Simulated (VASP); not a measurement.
# In3SbPt2 (P-4m2) in VASP: single point with PBE

Aim: the single point of In3SbPt2 with PBE.

All numbers are computed with VASP 6.6.1; they aren't measurements. Logs are shortened: lines on timing, memory, paths and dates and some standing lists are left out, and cuts for length are marked.

## Step 1: The cell of the first run

It takes space group P-4m2 (No. 115, tetragonal). Conventional cell: a = 4.597 Å, b = 4.597 Å, c = 6.518 Å, α = 90.00°, β = 90.00°, γ = 90.00°. In (site symmetry -4m2) is surrounded by 4 Pt at 2.81 Å. In (site symmetry -4m2) has 4 Pt at 2.83 Å as nearest neighbours. In (site symmetry -4m2) has 4 Pt at 2.83 Å as nearest neighbours. Sb (site symmetry -4m2) has 4 Pt at 2.81 Å as nearest neighbours. Around Pt (site symmetry 2mm) lie 6 In at 2.81 to 2.83 Å and 2 Sb at 2.81 Å.

## Step 2: Single point, PBE (1 of 4 In sites taken by Sb, cell and atoms relaxed)

File INCAR:

```
  PREC = Accurate
  ENCUT = 520
  EDIFF = 1E-6
  ISMEAR = 0
  SIGMA = 0.1
  LREAL = False
  LASPH = True
  NELM = 100
  ALGO = Normal
  ISIF = 2
  LWAVE = False
  LCHARG = True
  GGA = PE
  LELF = True
  LVHAR = True
  NBANDS = 41
```

File KPOINTS:

```
regular mesh
0
Gamma
  8 8 6
```

File POSCAR:

```
In3SbPt2
1.0
    3.2508795544      3.2508795544      0.0000000000
   -3.2508795544      3.2508795544      0.0000000000
    0.0000000000      0.0000000000      6.5180235986
In Sb Pt
3 1 2
Direct
    0.5000000000      0.0000000000      0.2500000000
    0.0000000000      0.5000000000      0.7500000000
    0.5000000000      0.0000000000      0.7500000000
    1.0000000000      0.5000000000      0.2500000000
    0.0000000000      1.0000000000      0.0021893992
    0.5000000000      0.5000000000      0.4978106008
```

Potentials or basis: VASP PAW PBE potentials, release 64 (In_d, Sb, Pt).

The run is started by

```sh
$ cat potpaw_PBE.64/In_d/POTCAR potpaw_PBE.64/Sb/POTCAR potpaw_PBE.64/Pt/POTCAR > POTCAR
$ mpirun -np 1 vasp_std > vasp.out
```

OUTCAR:

```text
PREC = Accurate
   ENCUT = 520
   EDIFF = 1E-6
   ISMEAR = 0
   LREAL = False
   LASPH = True
   NELM = 100
   ISIF = 2
   GGA = PE

 ion  position               nearest neighbor table
   1  0.500  0.000  0.250-   5 2.81   6 2.81   6 2.81   5 2.81   4 3.25   4 3.25   4 3.25   4 3.25
                             3 3.26   3 3.26
   2  0.000  0.500  0.750-   5 2.83   6 2.83   5 2.83   6 2.83   3 3.25   3 3.25   3 3.25   3 3.25
                             4 3.26   4 3.26
   3  0.500  0.000  0.750-   5 2.83   6 2.83   6 2.83   5 2.83   2 3.25   2 3.25   2 3.25   2 3.25
                             1 3.26   1 3.26
   4  0.000  0.500  0.250-   5 2.81   6 2.81   5 2.81   6 2.81   1 3.25   1 3.25   1 3.25   1 3.25
                             2 3.26   2 3.26
   5  0.000  0.000  0.002-   1 2.81   4 2.81   4 2.81   1 2.81   2 2.83   3 2.83   2 2.83   3 2.83

   6  0.500  0.500  0.498-   1 2.81   4 2.81   1 2.81   4 2.81   3 2.83   3 2.83   2 2.83   2 2.83

  LATTYP: Found a simple tetragonal cell.
 ALAT       =     4.5974379555
 C/A-ratio  =     1.4177512914

  Lattice vectors:

 A1 = (   3.2508795544,   3.2508795544,   0.0000000000)
 A2 = (  -3.2508795544,   3.2508795544,   0.0000000000)
 A3 = (   0.0000000000,   0.0000000000,   6.5180235986)

Analysis of symmetry for initial positions (statically):
=====================================================================
 Subroutine PRICEL returns:
 Original cell was already a primitive cell.

 Routine SETGRP: Setting up the symmetry group for a
 simple tetragonal supercell.

 Subroutine GETGRP returns: Found  8 space group operations
 (whereof  4 operations were pure point group operations)
 out of a pool of 16 trial point group operations.

The static configuration has the point symmetry C_2v.
 The point group associated with its full space group is D_2d.

Analysis of symmetry for dynamics (positions and initial velocities):
=====================================================================
 Subroutine PRICEL returns:
 Original cell was already a primitive cell.

 Routine SETGRP: Setting up the symmetry group for a
 simple tetragonal supercell.

 Subroutine GETGRP returns: Found  8 space group operations
 (whereof  4 operations were pure point group operations)
 out of a pool of 16 trial point group operations.

The dynamic configuration has the point symmetry C_2v.
 The point group associated with its full space group is D_2d.

 Subroutine INISYM returns: Found  8 space group operations
 (whereof  4 operations are pure point group operations),
 and found     1 'primitive' translations

----------------------------------------------------------------------------------------

                                     Primitive cell

  volume of cell :     137.7678

  direct lattice vectors                    reciprocal lattice vectors
     3.250879554  3.250879554  0.000000000     0.153804529  0.153804529  0.000000000
    -3.250879554  3.250879554  0.000000000    -0.153804529  0.153804529  0.000000000
     0.000000000  0.000000000  6.518023599     0.000000000  0.000000000  0.153420739

  length of vectors
     4.597437955  4.597437955  6.518023599     0.217512451  0.217512451  0.153420739

  position of ions in fractional coordinates (direct lattice)
     0.500000000  0.000000000  0.250000000
     0.000000000  0.500000000  0.750000000
     0.500000000  0.000000000  0.750000000
     0.000000000  0.500000000  0.250000000
     0.000000000  0.000000000  0.002189399
     0.500000000  0.500000000  0.497810601

  ion indices of the primitive-cell ions
   primitive index   ion index
                 1           1
                 2           2
                 3           3
                 4           4
                 5           5
                 6           6

----------------------------------------------------------------------------------------

 KPOINTS: regular mesh

Automatic generation of k-mesh.
 Grid dimensions read from file:
 generate k-points for:    8    8    6

 Generating k-lattice:

  Cartesian coordinates                     Fractional coordinates (reciprocal lattice)
     0.019225566  0.019225566  0.000000000     0.125000000  0.000000000  0.000000000
    -0.019225566  0.019225566  0.000000000     0.000000000  0.125000000  0.000000000
     0.000000000  0.000000000  0.025570123     0.000000000  0.000000000  0.166666667

  Length of vectors
     0.027189056  0.027189056  0.025570123

  Shift w.r.t. Gamma in fractional coordinates (k-lattice)
     0.000000000  0.000000000  0.000000000

 Subroutine IBZKPT returns following result:
 ===========================================

 Found     60 irreducible k-points:

 Following reciprocal coordinates:
            Coordinates               Weight
  0.000000  0.000000  0.000000      1.000000
  0.125000  0.000000  0.000000      4.000000
  0.250000  0.000000  0.000000      4.000000
  0.375000  0.000000  0.000000      4.000000
  0.500000  0.000000  0.000000      2.000000
  0.125000  0.125000  0.000000      4.000000
[... 16 lines left out ...]
  0.375000  0.125000  0.166667     16.000000
  0.500000  0.125000  0.166667      8.000000
 [... further k-points ...]
   k-points           NKPTS =     60   k-points in BZ     NKDIM =     60   number of bands    NBANDS=     41
   number of dos      NEDOS =    301   number of ions     NIONS =      6
   total plane-waves  NPLWV =  62208
   dimension x,y,z NGX =    36 NGY =   36 NGZ =   48
   dimension x,y,z NGXF=    72 NGYF=   72 NGZF=   96
   ions per type =               3   1   2
   NGX,Y,Z   is equivalent  to a cutoff of  13.02, 13.02, 12.24 a.u.
   NGXF,Y,Z  is equivalent  to a cutoff of  26.04, 26.04, 24.49 a.u.
 SYSTEM =  unknown system
   PREC   = accura    normal or accurate (medium, high low for compatibility)
   ISTART =      0    job   : 0-new  1-cont  2-samecut
   ICHARG =      2    charge: 1-file 2-atom 10-const
   ISPIN  =      1    spin polarized calculation?
   LNONCOLLINEAR =      F non collinear calculations
   LSORBIT =      F    spin-orbit coupling
   LASPH  =      T    aspherical Exc in radial PAW
   ENCUT  =  520.0 eV  38.22 Ry    6.18 a.u.   8.55  8.55 12.12*2*pi/ulx,y,z
   NELM   =    100;   NELMIN=  2; NELMDL= -5     # of ELM steps
   EDIFF  = 0.1E-05   stopping-criterion for ELM
   LREAL  =      F    real-space projection
   EDIFFG = 0.1E-04   stopping-criterion for IOM
   NSW    =      0    number of steps for IOM
   IBRION =     -1    ionic relax: 0-MD 1-quasi-New 2-CG
   NFREE  =      0    steps in history (QN), initial steepest desc. (CG)
   ISIF   =      2    stress and relaxation
   ISYM   =      2    0-nonsym 1-usesym 2-fastsym
   POTIM  = 0.5000    time-step for ionic-motion
   TEBEG  =    0.0;   TEEND  =   0.0 temperature during run
   PSTRESS=    0.0 pullay stress
   NELECT =      64.0000    total number of electrons
   NUPDOWN=      -1.0000    fix difference up-down
   EMIN   =  10.00;   EMAX   =-10.00  energy-range for DOS
   EFERMI =   0.00;   METHOD = LEGACY
   ISMEAR =     0;   SIGMA  =   0.10  broadening in eV -4-tet -1-fermi 0-gaus
   EFERMI_NEDOS =   21; number of points for ismear=-14 and -15
   IALGO  =     38    algorithm
   IMIX   =      4    mixing-type and parameters
     AMIX     =   0.40;   BMIX     =  1.00
     AMIX_MAG =   1.60;   BMIX_MAG =  1.00
  volume/ion in A,a.u.               =      22.96       154.95
  Fermi-wavevector in a.u.,A,eV,Ry     =   1.267902  2.395987 21.872383  1.607575
  Thomas-Fermi vector in A             =   2.401025
   LORBIT       =      0    0 simple, 1 ext, 2 COOP (PROOUT), +10 PAW based schemes
   GGA     = PE    functional components
   LHFCALC =     F    Hartree Fock is set to
   AEXX    =    0.0000 exact exchange contribution
   IVDW    =     0    specifies the selected vdW correction
   LEPSILON=     F    determine dielectric tensor
   LRPA    =     F    only Hartree local field effects (RPA)
 non-spin polarized calculation
 Gauss-broadening in eV      SIGMA  =   0.10
  energy-cutoff  :      520.00
  volume of cell :      137.77
 maximum number of plane-waves:      3736
 NGX is ok and might be reduce to    36
   NGX = 17   NGY = 17   NGZ = 25

 number of electron      63.9999966 magnetization

 Free energy of the ion-electron system (eV)
  ---------------------------------------------------
  ext. energy  EPLUGINS =         0.00000000
  ---------------------------------------------------
  free energy    TOTEN  =       -26.75989063 eV

  energy without entropy =      -26.75065563  energy(sigma->0) =      -26.75527313

 E-fermi :   8.1761     XC(G=0): -10.7280

 val. band max:        8.1688197385   @ k =   0.3750   0.2500   0.5000
 cond. band min:       8.1787875650   @ k =   0.2500   0.2500   0.0000
 fundamental gap:      0.0099678265
 Fermi energy:         8.1760847709

 k-point     1 :       0.0000    0.0000    0.0000
  band No.  band energies     occupation
      1      -6.5121      2.00000
      2      -6.4984      2.00000
      3      -6.4359      2.00000
      4      -6.3904      2.00000
      5      -6.3904      2.00000
      6      -6.3757      2.00000
[... 33 lines left out ...]
     40      13.1850      0.00000
     41      13.3330      0.00000

 k-point     2 :       0.1250    0.0000    0.0000
  band No.  band energies     occupation
      1      -6.5079      2.00000
      2      -6.4787      2.00000
      3      -6.4279      2.00000
      4      -6.3943      2.00000
      5      -6.3895      2.00000
      6      -6.3702      2.00000
[... 33 lines left out ...]
     40      13.2608      0.00000
     41      13.3434      0.00000

 k-point     3 :       0.2500    0.0000    0.0000
  band No.  band energies     occupation
      1      -6.4978      2.00000
      2      -6.4232      2.00000
      3      -6.4167      2.00000
      4      -6.4002      2.00000
      5      -6.3869      2.00000
      6      -6.3753      2.00000
[... 875 lines left out ...]
      2      -6.4157      2.00000
      3      -6.3973      2.00000
      4      -6.3949      2.00000
      5      -6.3846      2.00000
      6      -6.3475      2.00000
[... 33 lines left out ...]
     40      13.3727      0.00000
     41      13.9061      0.00000

 k-point    24 :       0.5000    0.1250    0.1667
  band No.  band energies     occupation
      1      -6.4610      2.00000
      2      -6.4197      2.00000
      3      -6.3987      2.00000
      4      -6.3947      2.00000
      5      -6.3840      2.00000
      6      -6.3013      2.00000
[... 33 lines left out ...]
     40      13.5721      0.00000
     41      13.9119      0.00000

 [... further k-points ...]
[... 5 lines left out ...]
  --------------------------------------------------------------------------------------
  -------------------------------------------------------------------------------------
  Total       -0.0988258     -0.0988258     -0.0955338      0.0000000      0.0000000      0.0000000
  in kB       -1.1493000     -1.1493000     -1.1110145      0.0000000      0.0000000      0.0000000
  external PRESSURE =      -1.1365382 kB  Pullay stress =       0.0000000 kB

 VOLUME and BASIS-vectors are now :
 -----------------------------------------------------------------------------
  energy-cutoff  :      520.00
  volume of cell :      137.77
      direct lattice vectors                 reciprocal lattice vectors
     3.250879554  3.250879554  0.000000000     0.153804529  0.153804529  0.000000000
    -3.250879554  3.250879554  0.000000000    -0.153804529  0.153804529  0.000000000
     0.000000000  0.000000000  6.518023599     0.000000000  0.000000000  0.153420739

 POSITION                                       TOTAL-FORCE (eV/Angst)
 -----------------------------------------------------------------------------------
      1.62544      1.62544      1.62951        -0.000000     -0.000000      0.000000
     -1.62544      1.62544      4.88852         0.000000      0.000000      0.000000
      1.62544      1.62544      4.88852        -0.000000     -0.000000      0.000000
     -1.62544      1.62544      1.62951        -0.000000      0.000000      0.000000
      0.00000      0.00000      0.01427         0.000000      0.000000      0.015416
      0.00000      3.25088      3.24474        -0.000000      0.000000     -0.015416
 -----------------------------------------------------------------------------------
    total drift:                                0.000000      0.000000      0.000000

  FREE ENERGIE OF THE ION-ELECTRON SYSTEM (eV)
  ---------------------------------------------------
  free  energy   TOTEN  =       -26.7598906295 eV

  energy  without entropy=      -26.7506556313  energy(sigma->0) =      -26.75527313
```

It took 2.8 min on 1 thread of Intel Xeon Platinum 8488C (Sapphire Rapids), shared host; peak memory 0.44 GiB.

What came out:

| Property | Result |
| --- | --- |
| Free energy | -26.7599 eV |
| Pressure | -0.1 GPa |
| Largest force | 0.015 eV/Å |
| Band gap on the k mesh | none (metal or under the smearing width) |

Forces in eV/Å, atoms in the order of the input:
```
In   0.000  0.000  0.000
In   0.000  0.000  0.000
In   0.000  0.000  0.000
Sb   0.000  0.000  0.000
Pt   0.000  0.000  0.015
Pt   0.000  0.000 -0.015
```
